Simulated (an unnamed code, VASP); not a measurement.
# Ni3GeC in two plane-wave programs, part 3 of 3

One calculation is typed for both programs; each brings its own data sets. How far apart do they land? The cell is taken from a series of runs on this material, whose earlier steps may have relaxed, scaled, displaced or heated it; both programs get it as it stands.

VASP 6.6.1 and the unnamed code.

So far: The starting structure; the unnamed code: zone-centre phonons, PBEsol; VASP: zone-centre phonons, PBEsol.

## (3) VASP: zone-centre phonons, PBEsol (continued)

Level of this step: PBEsol, no spin polarisation; plane waves and PAW (Ni, Ge_d, C) (VASP).

Numbers of over 12 decimals in the logs are rounded to 6 here.

From OUTCAR (step 3):

```text
ion  position               nearest neighbor table
   1  0.000  0.500  0.500-   5 1.90   5 1.90   4 2.69   2 2.69   2 2.69   4 2.69   3 2.69   4 2.69
                             4 2.69   2 2.69   3 2.69   3 2.69   2 2.69   3 2.69
   2  0.500  0.500  0.000-   5 1.90   5 1.90   4 2.69   1 2.69   1 2.69   3 2.69   3 2.69   3 2.69
                             4 2.69   3 2.69   1 2.69   4 2.69   1 2.69   4 2.69
   3  0.500  0.000  0.500-   5 1.90   5 1.90   4 2.69   1 2.69   2 2.69   4 2.69   1 2.69   2 2.69
                             2 2.69   2 2.69   1 2.69   4 2.69   4 2.69   1 2.69
   4  0.000  0.000  0.000-   1 2.69   2 2.69   3 2.69   1 2.69   3 2.69   1 2.69   2 2.69   1 2.69
                             2 2.69   3 2.69   3 2.69   2 2.69
   5  0.500  0.500  0.500-   1 1.90   2 1.90   3 1.90   2 1.90   3 1.90   1 1.90

  LATTYP: Found a simple cubic cell.
 ALAT       =     3.7988913019

 Subroutine GETGRP returns: Found 48 space group operations
 (whereof 48 operations were pure point group operations)

The static configuration has the point symmetry O_h .

 Found     84 irreducible k-points:

   k-points           NKPTS =     84   k-points in BZ     NKDIM =     84   number of bands    NBANDS=     30

   dimension x,y,z NGX =    30 NGY =   30 NGZ =   30
   dimension x,y,z NGXF=    60 NGYF=   60 NGZF=   60

   ENCUT  =  600.0 eV  44.10 Ry    6.64 a.u.   7.59  7.59  7.59*2*pi/ulx,y,z

   NELECT =      48.0000    total number of electrons

 k-points in reciprocal lattice and weights: Automatic mesh
   0.00000000  0.00000000  0.00000000       0.001
   0.08333333  0.00000000  0.00000000       0.003
   0.16666667  0.00000000  0.00000000       0.003
   0.25000000  0.00000000  0.00000000       0.003
   0.33333333  0.00000000  0.00000000       0.003
   0.41666667  0.00000000  0.00000000       0.003
   0.50000000  0.00000000  0.00000000       0.002
   0.08333333  0.08333333  0.00000000       0.007
   0.16666667  0.08333333  0.00000000       0.014
[...]
0.33333333  0.33333333  0.25000000       0.014
[...]
POSITION                                       TOTAL-FORCE (eV/Angst)
 -----------------------------------------------------------------------------------
      0.00000      1.89945      1.89945         0.000000      0.000000      0.000000
      1.89945      1.89945      0.00000         0.000000      0.000000      0.000000
      1.89945      0.00000      1.89945         0.000000      0.000000      0.000000
      0.00000      0.00000      0.00000         0.000000      0.000000      0.000000
      1.89945      1.89945      1.89945         0.000000      0.000000      0.000000
 -----------------------------------------------------------------------------------
    total drift:                                0.000000      0.000000     -0.000000

 Eigenvectors and eigenvalues of the dynamical matrix
 ----------------------------------------------------

   1 f  =   17.174269 THz   107.909113 2PiTHz  572.871943 cm-1    71.027037 meV
             X         Y         Z           dx          dy          dz
      0.000000  1.899446  1.899446     0.002473   -0.036420    0.000000
      1.899446  1.899446  0.000000    -0.000205   -0.036420   -0.000000
      1.899446  0.000000  1.899446    -0.000205    0.439742    0.000000
      0.000000  0.000000  0.000000     0.000193    0.034290    0.000000
      1.899446  1.899446  1.899446    -0.005039   -0.895973    0.000000

   2 f  =   17.174269 THz   107.909113 2PiTHz  572.871943 cm-1    71.027037 meV
             X         Y         Z           dx          dy          dz
      0.000000  1.899446  1.899446    -0.000000    0.000000    0.036421
      1.899446  1.899446  0.000000     0.000000    0.000000   -0.439749
      1.899446  0.000000  1.899446     0.000000   -0.000000    0.036421
      0.000000  0.000000  0.000000    -0.000000   -0.000000   -0.034291
      1.899446  1.899446  1.899446     0.000000    0.000000    0.895987

   3 f  =   17.174269 THz   107.909113 2PiTHz  572.871943 cm-1    71.027037 meV
             X         Y         Z           dx          dy          dz
      0.000000  1.899446  1.899446    -0.439742   -0.000205    0.000000
      1.899446  1.899446  0.000000     0.036420   -0.000205   -0.000000
      1.899446  0.000000  1.899446     0.036420    0.002473   -0.000000
      0.000000  0.000000  0.000000    -0.034290    0.000193    0.000000
      1.899446  1.899446  1.899446     0.895973   -0.005039    0.000000

   4 f  =    3.557093 THz    22.349873 2PiTHz  118.651844 cm-1    14.710947 meV
             X         Y         Z           dx          dy          dz
      0.000000  1.899446  1.899446    -0.220022   -0.004612    0.002570
      1.899446  1.899446  0.000000     0.001903   -0.004612   -0.297135
      1.899446  0.000000  1.899446     0.001903    0.533182    0.002570
      0.000000  0.000000  0.000000     0.238265   -0.577389    0.321771
      1.899446  1.899446  1.899446    -0.099022    0.239962   -0.133728

   5 f  =    3.557093 THz    22.349873 2PiTHz  118.651844 cm-1    14.710947 meV
             X         Y         Z           dx          dy          dz
      0.000000  1.899446  1.899446     0.471402    0.000452    0.003830
      1.899446  1.899446  0.000000    -0.004078    0.000452   -0.442759
      1.899446  0.000000  1.899446    -0.004078   -0.052216    0.003830
      0.000000  0.000000  0.000000    -0.510487    0.056545    0.479469
      1.899446  1.899446  1.899446     0.212158   -0.023500   -0.199267

   6 f  =    3.557093 THz    22.349873 2PiTHz  118.651844 cm-1    14.710947 meV
             X         Y         Z           dx          dy          dz
      0.000000  1.899446  1.899446     0.387753   -0.003166   -0.003198
      1.899446  1.899446  0.000000    -0.003354   -0.003166    0.369671
      1.899446  0.000000  1.899446    -0.003354    0.366023   -0.003198
      0.000000  0.000000  0.000000    -0.419902   -0.396370   -0.400322
      1.899446  1.899446  1.899446     0.174511    0.164731    0.166373

   7 f  =    2.598274 THz    16.325435 2PiTHz   86.669082 cm-1    10.745592 meV
             X         Y         Z           dx          dy          dz
      0.000000  1.899446  1.899446     0.027946   -0.059895    0.514054
      1.899446  1.899446  0.000000    -0.036208   -0.059895   -0.396753
      1.899446  0.000000  1.899446    -0.036208    0.046228    0.514054
      0.000000  0.000000  0.000000     0.033846    0.055989   -0.480528
      1.899446  1.899446  1.899446     0.017955    0.029701   -0.254907

   8 f  =    2.598274 THz    16.325435 2PiTHz   86.669082 cm-1    10.745592 meV
             X         Y         Z           dx          dy          dz
      0.000000  1.899446  1.899446     0.368479    0.202781   -0.010000
      1.899446  1.899446  0.000000    -0.477420    0.202781    0.007718
      1.899446  0.000000  1.899446    -0.477420   -0.156509   -0.010000
      0.000000  0.000000  0.000000     0.446283   -0.189556    0.009348
      1.899446  1.899446  1.899446     0.236741   -0.100554    0.004959

   9 f  =    2.598274 THz    16.325435 2PiTHz   86.669082 cm-1    10.745592 meV
             X         Y         Z           dx          dy          dz
      0.000000  1.899446  1.899446     0.154187   -0.473753   -0.069271
      1.899446  1.899446  0.000000    -0.199773   -0.473753    0.053464
      1.899446  0.000000  1.899446    -0.199773    0.365649   -0.069271
      0.000000  0.000000  0.000000     0.186744    0.442856    0.064753
      1.899446  1.899446  1.899446     0.099063    0.234923    0.034350

  10 f/i=    0.030492 THz     0.191585 2PiTHz    1.017093 cm-1     0.126103 meV
             X         Y         Z           dx          dy          dz
      0.000000  1.899446  1.899446    -0.005798    0.009100   -0.478931
      1.899446  1.899446  0.000000    -0.005852    0.009100   -0.474546
      1.899446  0.000000  1.899446    -0.005852    0.009017   -0.478931
      0.000000  0.000000  0.000000    -0.006347    0.009870   -0.519436
      1.899446  1.899446  1.899446    -0.002613    0.004063   -0.213850

  11 f/i=    0.030492 THz     0.191585 2PiTHz    1.017093 cm-1     0.126103 meV
             X         Y         Z           dx          dy          dz
      0.000000  1.899446  1.899446     0.425271    0.212784   -0.001201
      1.899446  1.899446  0.000000     0.429201    0.212784   -0.001190
      1.899446  0.000000  1.899446     0.429201    0.210836   -0.001201
      0.000000  0.000000  0.000000     0.465500    0.230780   -0.001303
      1.899446  1.899446  1.899446     0.191645    0.095011   -0.000536

  12 f/i=    0.030492 THz     0.191585 2PiTHz    1.017093 cm-1     0.126103 meV
             X         Y         Z           dx          dy          dz
      0.000000  1.899446  1.899446     0.210759   -0.429106   -0.010752
      1.899446  1.899446  0.000000     0.212707   -0.429106   -0.010654
      1.899446  0.000000  1.899446     0.212707   -0.425177   -0.010752
      0.000000  0.000000  0.000000     0.230697   -0.465398   -0.011661
      1.899446  1.899446  1.899446     0.094977   -0.191602   -0.004801

  13 f/i=    2.716864 THz    17.070562 2PiTHz   90.624840 cm-1    11.236043 meV
             X         Y         Z           dx          dy          dz
      0.000000  1.899446  1.899446     0.000000    0.001664    0.707104
      1.899446  1.899446  0.000000     0.001192   -0.001664    0.000000
      1.899446  0.000000  1.899446    -0.001192   -0.000000   -0.707104
      0.000000  0.000000  0.000000     0.000000   -0.000000    0.000000
      1.899446  1.899446  1.899446     0.000000    0.000000    0.000000

  14 f/i=    2.716864 THz    17.070562 2PiTHz   90.624840 cm-1    11.236043 meV
             X         Y         Z           dx          dy          dz
      0.000000  1.899446  1.899446    -0.000000   -0.707105    0.001664
      1.899446  1.899446  0.000000     0.000062    0.707105   -0.000000
      1.899446  0.000000  1.899446    -0.000062   -0.000000   -0.001664
      0.000000  0.000000  0.000000    -0.000000   -0.000000   -0.000000
      1.899446  1.899446  1.899446    -0.000000   -0.000000    0.000000

  15 f/i=    2.716864 THz    17.070562 2PiTHz   90.624840 cm-1    11.236043 meV
             X         Y         Z           dx          dy          dz
      0.000000  1.899446  1.899446     0.000000    0.000060   -0.001192
      1.899446  1.899446  0.000000     0.707106   -0.000060   -0.000000
      1.899446  0.000000  1.899446    -0.707106   -0.000000    0.001192
      0.000000  0.000000  0.000000     0.000000   -0.000000   -0.000000
      1.899446  1.899446  1.899446     0.000000    0.000000   -0.000000

 ELASTIC MODULI CONTR FROM IONIC RELAXATION (kBar)
 Direction    XX          YY          ZZ          XY          YZ          ZX
 --------------------------------------------------------------------------------
 XX           0.0000      0.0000      0.0000      0.0000      0.0000      0.0000
 YY           0.0000      0.0000      0.0000      0.0000      0.0000      0.0000
 ZZ           0.0000      0.0000      0.0000      0.0000      0.0000      0.0000
 XY           0.0000      0.0000      0.0000      0.0000      0.0000      0.0000
 YZ           0.0000      0.0000      0.0000      0.0000      0.0000      0.0000
 ZX           0.0000      0.0000      0.0000      0.0000      0.0000      0.0000
 --------------------------------------------------------------------------------
```

This run has no spin polarisation, so a moment on Ni, if there is one, isn't seen.

## (4) Comparison

Known differences besides the potentials themselves: VASP's run holds the zone centre alone; the data sets hold 72 valence electrons in the unnamed code (on its PAW soft_1 files) and 48 in VASP; the cutoff is 420 eV in the unnamed code and 600 eV in VASP; the unnamed code makes its cores anew for this functional, VASP keeps those of its PBE data sets. Total energies have different zeros and are not compared.

Both answers:

| quantity | unnamed code | VASP | difference |
| --- | --- | --- | --- |
| optical mode 1 to 3 (imaginary, printed as negative) (cm⁻¹) | -91.3 | -90.6 | -0.7 |
| optical mode 4 to 6 (cm⁻¹) | 83.5 | 86.7 | -3.69 % |
| optical mode 7 to 9 (cm⁻¹) | 116.8 | 118.7 | -1.59 % |
| optical mode 10 to 12 (cm⁻¹) | 561.9 | 572.9 | -1.92 % |

Modes are paired by rising frequency, not by their patterns, so a pair may set unlike modes beside each other; they are those without the splitting of longitudinal modes.

## (5) Outcome

* r.m.s. difference of the optical zone-centre modes, each program's sorted by frequency (zone-centre phonons, PBEsol): 5.8 cm⁻¹
* difference in optical mode 4 to 6 (zone-centre phonons, PBEsol): -3.7 %

In words: The r.m.s. difference of the optical zone-centre modes, each program's sorted by frequency is 5.8 cm⁻¹ (zone-centre phonons, PBEsol). The data sets hold unlike numbers of valence electrons (72 in the unnamed code and 48 in VASP), so part of the differences may come from the potentials. Among the rows given in per cent, the largest difference of the zone-centre phonons, PBEsol pair is in optical mode 4 to 6, -3.7 %. Such differences can come from data sets, numerical settings and the points named under the comparisons, not from the functional's error against experiment.

Run times and hardware (DFPT phonons, PBEsol, Ni3GeC, 5 atoms, k-mesh 12×12×12), on shared hosts:

| program | cutoff | q-mesh | hardware | wall time |
| --- | --- | --- | --- | --- |
| VASP | 600 eV | – | 2 MPI ranks of Intel Xeon at 3.10GHz (Skylake/Cascade Lake) | not given |
| unnamed code | 420 eV | 2×2×2 | 4 threads of Arm Neoverse V2 | 10 min |

[Lines on the potential files, build, host, timing and source positions are cut from VASP's logs without a mark.]

[Logs are printed without paths, hosts, clocks, repeated set-up lines and the standing remarks that a program may print on its own settings, such as how far it seeks lower states.]

[Hosts, paths, dates, database ids (printed as entryN), source tags and the programs' standing remarks are cut or masked in the printed files.]

[VASP runs that did not converge can be left out without a line of their own.]
